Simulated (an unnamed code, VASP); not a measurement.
# CsCl: VASP beside the unnamed code

Aim: how closely do two programs agree when they are given the same cell, functional and k mesh? The cell is taken from a series of VASP runs on this material, whose earlier steps may have relaxed, scaled or displaced it; both programs get it as it stands.

Program: the unnamed code. Level of theory: plane waves, with VASP 6.6.1 beside it; relaxation of cell and atoms at LDA and relaxation of cell and atoms at r2SCAN with rVV10. Results are calculated unless marked as measured.

### Step 1. The structure

It takes space group Pm-3m (No. 221, cubic). Conventional cell: a = 3.974 Å, b = 3.974 Å, c = 3.974 Å, α = 90.00°, β = 90.00°, γ = 90.00°. Nearest to Cs lie 8 Cl at 3.44 Å. Nearest to Cl lie 8 Cs at 3.44 Å. Farther neighbours and most contacts between anions are not listed.

Structure file:

```cif
data_structure
_symmetry_space_group_name_H-M 'P 1'
_symmetry_Int_Tables_number 1
_cell_length_a 3.9739
_cell_length_b 3.9739
_cell_length_c 3.9739
_cell_angle_alpha 90.000
_cell_angle_beta 90.000
_cell_angle_gamma 90.000
_cell_volume 62.76
loop_
_atom_site_label
_atom_site_type_symbol
_atom_site_fract_x
_atom_site_fract_y
_atom_site_fract_z
_atom_site_occupancy
Cs1 Cs 0.00000 0.00000 0.00000 1
Cl2 Cl 0.50000 0.50000 0.50000 1
```

### Step 2. VASP: relaxation of cell and atoms, LDA

The relaxed volume is the usual yardstick between codes: its relative difference is about their pressure difference at one cell divided by the bulk modulus.

Lines of VASP's logs that name or quote its potential files are left out.

Contents of INCAR:

```
SYSTEM = CsCl
PREC = Accurate
ENCUT = 450
EDIFF = 1E-06
NELM = 100
ISMEAR = 0
SIGMA = 0.03
LREAL = .FALSE.
ALGO = Normal
GGA = CA
NBANDS = 14
LORBIT = 11
LWAVE = .FALSE.
LCHARG = .FALSE.
KPAR = 4
IBRION = 2
NSW = 50
ISIF = 3
EDIFFG = -0.006
```

Contents of POSCAR:

```
CsCl
1.0
    3.9739115954      0.0000000000      0.0000000000
    0.0000000000      3.9739115954      0.0000000000
    0.0000000000      0.0000000000      3.9739115954
Cs Cl
1 1
Direct
    0.0000000000      0.0000000000      0.0000000000
    0.5000000000      0.5000000000      0.5000000000
```

Contents of KPOINTS:

```
Automatic mesh
0
Gamma
6 6 6
0 0 0
```

Potentials, in the order of the species: Cs_sv and Cl (LDA family, release 64).

Run with:

```bash
mpirun -np 4 vasp_std
```

Numbers of over 12 decimals in the logs are rounded to 6 here.

What it wrote:

```text
[banner, memory and clock lines left out]
running    4 mpi-ranks, on    1 nodes
 distrk:  each k-point on    1 cores,    4 groups
 distr:  one band on    1 cores,    1 groups

 POSCAR found type information on POSCAR CsCl
 POSCAR found :  2 types and       2 ions
 LDA part: xc-table for (Slater(with rela. corr.)+CA(PZ))
 , standard interpolation
 POSCAR, INCAR and KPOINTS ok, starting setup
 FFT: planning ... GRIDC
 FFT: planning ... GRID_SOFT
 FFT: planning ... GRID
 WAVECAR not read
 entering main loop
       N       E                     dE             d eps       ncg     rms          rms(c)
DAV:   1     0.848534014071E+02    0.84853E+02   -0.66302E+03   560   0.916E+02
DAV:   2    -0.187301385478E+01   -0.86726E+02   -0.80136E+02   816   0.159E+02
DAV:   3    -0.762558829124E+01   -0.57526E+01   -0.57221E+01   782   0.459E+01
DAV:   4    -0.767306644191E+01   -0.47478E-01   -0.47472E-01   626   0.514E+00
DAV:   5    -0.767362108552E+01   -0.55464E-03   -0.55464E-03   728   0.561E-01    0.232E+00
DAV:   6    -0.735800720045E+01    0.31561E+00   -0.36483E-01   662   0.391E+00    0.165E+00
DAV:   7    -0.731564706453E+01    0.42360E-01   -0.10808E-01   686   0.194E+00    0.944E-01
DAV:   8    -0.730985539155E+01    0.57917E-02   -0.12079E-02   680   0.676E-01    0.117E-01
DAV:   9    -0.730936230931E+01    0.49308E-03   -0.86303E-04   706   0.200E-01    0.873E-02
DAV:  10    -0.730937005109E+01   -0.77418E-05   -0.11429E-04   614   0.750E-02    0.146E-02
DAV:  11    -0.730937186883E+01   -0.18177E-05   -0.94029E-06   650   0.208E-02    0.665E-03
DAV:  12    -0.730937112668E+01    0.74215E-06   -0.30206E-06   644   0.113E-02
   1 F= -.73093711E+01 E0= -.73093711E+01  d E =-.730937E+01
 curvature:   0.00 expect dE= 0.000E+00 dE for cont linesearch  0.000E+00
 trial: gam= 0.00000 g(F)=  0.000E+00 g(S)=  0.418E-06 ort = 0.000E+00 (trialstep = 0.100E+01)
 search vector abs. value=  0.419E-06
 reached required accuracy - stopping structural energy minimisation
```

Hardware: 4 MPI ranks of AMD EPYC 7R43 (Zen 3), shared host.

Parts of OUTCAR (step 2):

```text
ion  position               nearest neighbor table
   1  0.000  0.000  0.000-
   2  0.500  0.500  0.500-

  LATTYP: Found a simple cubic cell.
 ALAT       =     3.9739115954

 Subroutine GETGRP returns: Found 48 space group operations
 (whereof 48 operations were pure point group operations)

The static configuration has the point symmetry O_h .

 Found     20 irreducible k-points:

   k-points           NKPTS =     20   k-points in BZ     NKDIM =     20   number of bands    NBANDS=     14

   dimension x,y,z NGX =    28 NGY =   28 NGZ =   28
   dimension x,y,z NGXF=    56 NGYF=   56 NGZF=   56

   ENCUT  =  450.0 eV  33.07 Ry    5.75 a.u.   6.87  6.87  6.87*2*pi/ulx,y,z

   NELECT =      16.0000    total number of electrons

 k-points in reciprocal lattice and weights: Automatic mesh
   0.00000000  0.00000000  0.00000000       0.005
   0.16666667  0.00000000  0.00000000       0.028
   0.33333333  0.00000000  0.00000000       0.028
   0.50000000  0.00000000  0.00000000       0.014
   0.16666667  0.16666667  0.00000000       0.056
   0.33333333  0.16666667  0.00000000       0.111
   0.50000000  0.16666667  0.00000000       0.056
   0.33333333  0.33333333  0.00000000       0.056
   0.50000000  0.33333333  0.00000000       0.056
[...]
0.50000000  0.50000000  0.33333333       0.028
   0.50000000  0.50000000  0.50000000       0.005

 average (electrostatic) potential at core
       1 -47.3374       2 -96.4493

 E-fermi :   0.3778

 k-point     1 :       0.0000    0.0000    0.0000
  band No.  band energies     occupation
    ...
      4      -5.4592      2.00000
      5      -5.4592      2.00000
      6       0.1891      2.00000
      7       0.1891      2.00000
      8       0.1891      2.00000
      9       5.1601      0.00000
     10       5.1601      0.00000
     11       5.5855      0.00000
     12      10.4888      0.00000
     13      10.4888      0.00000
    ...

 k-point     2 :       0.1667    0.0000    0.0000
  band No.  band energies     occupation
    ...
      4      -5.4051      2.00000
      5      -5.4051      2.00000
      6      -0.2669      2.00000
      7       0.0978      2.00000
      8       0.0978      2.00000
      9       5.3706      0.00000
     10       5.9154      0.00000
     11       6.3484      0.00000
     12      10.2496      0.00000
     13      10.2496      0.00000
    ...

 k-point     3 :       0.3333    0.0000    0.0000
  band No.  band energies     occupation
    ...
      4      -5.2910      2.00000
      5      -5.2910      2.00000
      6      -1.0020      2.00000
      7      -0.0944      2.00000
      8      -0.0944      2.00000
      9       5.9309      0.00000
     10       7.3535      0.00000
     11       8.1997      0.00000
     12      10.0151      0.00000
     13      10.0186      0.00000
    ...

  Total       -0.0024048     -0.0024048     -0.0024048      0.0000000      0.0000000     -0.0000000
  in kB       -0.0613941     -0.0613941     -0.0613941      0.0000000      0.0000000     -0.0000000
  external PRESSURE =      -0.0613941 kB  Pullay stress =       0.0000000 kB

  energy-cutoff  :      450.00
  volume of cell :       62.76
      direct lattice vectors                 reciprocal lattice vectors
     3.973911595  0.000000000  0.000000000     0.251641230  0.000000000  0.000000000
     0.000000000  3.973911595  0.000000000     0.000000000  0.251641230  0.000000000
     0.000000000  0.000000000  3.973911595     0.000000000  0.000000000  0.251641230

 POSITION                                       TOTAL-FORCE (eV/Angst)
 -----------------------------------------------------------------------------------
      0.00000      0.00000      0.00000         0.000000      0.000000      0.000000
      1.98696      1.98696      1.98696         0.000000      0.000000      0.000000
 -----------------------------------------------------------------------------------
    total drift:                                0.000000      0.000000      0.000000

  FREE ENERGIE OF THE ION-ELECTRON SYSTEM (eV)
  ---------------------------------------------------
  free  energy   TOTEN  =        -7.3093711267 eV

  energy  without entropy=       -7.3093711267  energy(sigma->0) =       -7.30937113

 reached required accuracy - stopping structural energy minimisation

 total charge
# of ion       s       p       d       tot
------------------------------------------
    1        1.835   4.682   0.046   6.562
    2        1.588   3.530   0.000   5.118
--------------------------------------------------
tot          3.422   8.212   0.046  11.680

[... 3 further parts left out ...]
```

### Step 3. The unnamed code: relaxation of cell and atoms, LDA

The unnamed code runs on its default PAW (the set named soft_2) files.

The same cell, functional (in two slightly different forms), mesh and smearing now go to the unnamed code, which takes its cutoff from its data sets.

Contents of input.yaml:

```yaml
crystal:
  lattice:
    - [3.9739115954, 0.0, 0.0]
    - [0.0, 3.9739115954, 0.0]
    - [0.0, 0.0, 3.9739115954]
  atoms:
    - { symbol: Cs, position: [0.0, 0.0, 0.0] }
    - { symbol: Cl, position: [0.5, 0.5, 0.5] }
hamiltonian:
  xc: lda
  pseudopotentials: { kind: paw }
kpoints:
  mp_grid: { grid: [6, 6, 6] }
scf:
  occupations: { method: gaussian, width: 0.03 }
relax:
  f_tol: 0.01
  max_steps: 60
  cell: { stress_tol: 0.05 }
output:
  forces: true
  stress: true
  write_density: true
  write_potential: true
  elf: true
  volumetric_format: npy
```

Run with:

```bash
dft run input.yaml --threads 4 --pin off --max-ram 9216MiB --backend cpu --events-out ev --progress --plain --runs-dir out
```

What it wrote:

```text
Engine: dft, aarch64-unknown-linux-gnu
Pseudopotentials: kind: paw
Pseudopotential: Cs, paw, valence charge 9, recommended cutoff 420 eV (normal), Cs.paw
Pseudopotential: Cl, paw, valence charge 7, recommended cutoff 420 eV (normal), Cl.paw
Functional definition: SPW92
  exchange = slater_x
  correlation = pw_c
Crystal: 2 atoms, lattice volume = 62.756 Å³
Basis set: ecut = 420 eV, 1237 PW (Γ)
Bands: 12, of which v1, the nominal top of the filled ones, is band 8 counted from 1 (7 counted from 0)
Symmetry: 48 space group operations
Space group: Pm-3m (ITA 221), of the structure as read, at distance tolerance 4.0e-5 Å
k-points: 20 of 216
Non-local potential: Cs, projectors of the file, l = 0: 3, l = 1: 2, l = 2: 2, l = 3: 2
Non-local potential: Cl, projectors of the file, l = 0: 2, l = 1: 2, l = 2: 2
PAW form: soft (Blöchl's): semilocal exchange-correlation on the pseudo side does not see the compensation charge
PAW frozen core: Cs, regenerated for the run's functional, and the local potential with it (the file was generated under x = pbe(κ = 0.804, μ = 0.219515), c = pbe(β = 0.066725))
PAW frozen core: Cl, regenerated for the run's functional, and the local potential with it (the file was generated under x = pbe(κ = 0.804, μ = 0.219515), c = pbe(β = 0.066725))
PAW one-centre angular grid: Cs, 194 points (default); XC on 64 Gauss nodes
PAW one-centre angular grid: Cl, 110 points (default); XC on 64 Gauss nodes
Initial density: superposition of atomic densities (neutral atoms: chi_scale 0, normalization atom), corrected by the library's trained network
Initial wavefunctions: pseudopotential atomic-orbital guess
Functional: x = slater, c = lda
SCF iter   1: F=—  HF=-6552.986926 eV  |F-HF|=—  |Δ(HF+E_count)|=         —  Δρ=5.56e-3  dr2=2.19e-2  ethr=1.77e-3  ⟨swp⟩=6.7  Hψ=1602  notcnv=0
preconditioner: auto → none  [insulator: Δε(μ)=4.848 eV  Ē_g=12.132 eV  σ=0.030 eV  W_gap=1.00  n_scr=6 (ndim 8)  ℏωp=17.5 eV  f_vac=0.000  D(μ)=0.00/eV (n_scr^D=0)  ε∞_Penn≈3.1]
SCF iter   2: F=—  HF=-6552.980199 eV  |F-HF|=—  |Δ(HF+E_count)|=   6.73e-3  Δρ=2.55e-3  dr2=2.25e-3  ethr=1.37e-4  ⟨swp⟩=2.6  Hψ=620  notcnv=0
SCF iter   3: F=—  HF=-6552.979692 eV  |F-HF|=—  |Δ(HF+E_count)|=   5.07e-4  Δρ=1.07e-3  dr2=4.41e-4  ethr=1.40e-5  ⟨swp⟩=2.1  Hψ=347  notcnv=0
SCF iter   4: F=—  HF=-6552.979605 eV  |F-HF|=—  |Δ(HF+E_count)|=   8.64e-5  Δρ=7.20e-5  dr2=3.05e-6  ethr=2.76e-6  ⟨swp⟩=1.6  Hψ=305  notcnv=0
SCF iter   5: F=—  HF=-6552.979605 eV  |F-HF|=—  |Δ(HF+E_count)|=   4.29e-7  Δρ=2.71e-5  dr2=2.67e-7  ethr=1.90e-8  ⟨swp⟩=2.4  Hψ=402  notcnv=0
SCF iter   6: F=-6552.979605 eV  HF=-6552.979605 eV  |F-HF|=1.68e-8  |Δ(HF+E_count)|=   7.34e-8  Δρ=5.05e-6  dr2=2.28e-8  ethr=6.25e-10  ⟨swp⟩=8.1  Hψ=1430  notcnv=0
SCF 1 converged in 6 iterations: F = -6552.979605 eV  dr2 = 2.28e-8
  greatest PAW one-centre occupation: 0.928 electrons in one spin orbital (limit 2), on the Cs atom at site 0 (counted from 0), in its partial waves of l = 0
relax step   1: F+E_penalty+E_count = -6552.97960484 eV  Δ(F+E_penalty+E_count) = +0.000e0 eV  max|allowed force component| = 1.381e-30 eV/Å  Δτ_max = 0.0000 Å  P = -0.081 GPa  Ω = 62.756 Å³  (6 SCF iters, dr2 threshold 1.00e-7 eV, accepted)
[...]
relax step   2: F+E_penalty+E_count = -6552.97964998 eV  Δ(F+E_penalty+E_count) = -4.514e-5 eV  max|allowed force component| = 7.231e-31 eV/Å  Δτ_max = 0.0000 Å  P = -0.032 GPa  Ω = 62.631 Å³  energy of the carried Pulay correction = +9.871e-7 eV  (4 SCF iters, dr2 threshold 1.64e-8 eV, accepted)
[...]
relax step   3: F+E_penalty+E_count = -6552.97964875 eV  Δ(F+E_penalty+E_count) = +1.229e-6 eV  max|allowed force component| = 5.259e-31 eV/Å  Δτ_max = 0.0000 Å  P = -0.032 GPa  Ω = 62.631 Å³  stress off target by 3.21e-2 GPa  SCF on the basis re-selected at this cell (its energy is not comparable with the rows above)  (5 SCF iters)
basis re-selected at this cell: Δ(F+E_penalty+E_count) = +1.229e-6 eV, ΔP = -0.000 GPa vs the last step (what re-selecting the basis moved, of the pressure what is left beyond the Pulay correction that the steps carried, after the strain that the cell walked since its last selection, with what the two solves' SCF thresholds leave and, on support functions, any second-order correction that the steps lacked; it is no m [...]
SCF converged after 5 iterations
Free energy (F): -6552.979649 eV
Harris-Foulkes:  -6552.979649 eV  (|F-HF|=8.19e-12)
Internal energy: -6552.979649 eV  (E = F + TS)
E sigma→0 (E₀):  -6552.979649 eV
Fermi energy:    6.288791 eV
--- Per-component energies (eV) ---
  E_band       = -41.729234
  E_kinetic    = 305.395036
  E_local      = -384.188482  (includes V_loc(G=0)·N_el)
  E_nonlocal   = 62.834250
  E_hartree    = 122.836338
  E_xc         = -280.242036
  E_vxc        = -250.055269  (∫ρ·V_xc dr)
  E_paw        = -5528.171962  (= ΣΔE_a)
  E_vpaw       = -21.387505  (= ΣTr[D̂ρ^β])
  E_aug_tail   = 0.000098  (compensation charges beyond the density's cutoff)
  E_ewald      = -851.903938
  E_core_change = 0.461048  (= ΣΔE_core)
  E_smearing   = -0.000000  (= −TS)
  E_closure    = 0.000000  (closes the sum)
  Σ components = -6552.979649   (vs F -6552.979649, Δ=0.00e0)
--- Forces (eV/Å), atoms counted from 1 ---
  atom   1  Cs     0.00000000     0.00000000     0.00000000
  atom   2  Cl    -0.00000000     0.00000000     0.00000000
  max |Σ_I F_I| component: 2.10e-30 eV/Å
--- Stress (GPa, compression-positive) ---
       -0.032145       0.000000      -0.000000
        0.000000      -0.032145       0.000000
       -0.000000       0.000000      -0.032145
  P = ⅓ Tr σ = -0.0321 GPa (-0.321 kbar)
--- Band table (eV; the first three rows and the last of 20) ---
  k-point 0: bands = [... 4 lower, -1.8392, 3.7916, 3.7916, 3.7916, 8.7859, 8.7859, 9.1947, 14.1154]
  k-point 1: bands = [... 4 lower, -1.7846, 3.3362, 3.7018, 3.7018, 8.9934, 9.5292, 9.9600, 13.8405]
  k-point 2: bands = [... 4 lower, -1.6696, 2.6024, 3.5124, 3.5124, 9.5530, 10.9649, 11.8056, 13.2818]
  k-point 19: bands = [... 4 lower, -2.5478, 2.3114, 2.3114, 2.3114, 12.6457, 12.6457, 12.6457, 14.5827]
--- Relaxed structure (2 steps of the walk, 2 accepted, 1 SCFs on fresh bases) ---
  F+E_penalty+E_count = -6552.97964875 eV   max|allowed force component| = 5.259e-31 eV/Å   (the final SCF, on the basis selected at the relaxed cell)
  cell:  # Å, volume = 62.6310 Å³
    - [3.971273, 0, 0.0]
    - [0, 3.971273, 0]
    - [0.0, 0, 3.971273]
  atoms:
    - { symbol: Cs, position: [0, 0, 0] }
    - { symbol: Cl, position: [0.5, 0.5, 0.5] }
```

Run time: 2 s. Hardware: 4 threads of Arm Neoverse N1, shared host; peak memory 0.33 GiB.

### Step 4. Side by side

Known differences besides the potentials themselves: the two LDA forms differ slightly; both relaxations stop at a tolerance, which leaves soft axes loose, and VASP keeps its plane-wave basis; the cutoff is 420 eV in the unnamed code and 450 eV in VASP; VASP's log shows a relativistic correction to its local exchange, the unnamed code's none; the unnamed code adds a Pulay correction to the stress that steers its cell, VASP none. Total energies have different zeros and are not compared.

The two programs side by side:

```
                                         quantity  unnamed  VASP  difference
                                      volume (Å³)   62.63  62.76     -0.20 %
edge a after relaxation, in the typed setting (Å)   3.971  3.974     -0.07 %
```

The walks stopped with -0.03 GPa left in the unnamed code and -0.01 GPa in VASP; each walk ends within a tolerance, so the volume difference is uncertain by about these residues over the bulk modulus, most in soft cells.

[end of part 1 of 2]

[Lines on the potential files, build, host, timing and source positions are cut from VASP's logs without a mark.]

[Logs are printed without paths, hosts, clocks, repeated set-up lines and the standing remarks that a program may print on its own settings, such as how far it seeks lower states.]

[Hosts, paths, dates, database ids (printed as entryN), source tags and the programs' standing remarks are cut or masked in the printed files.]
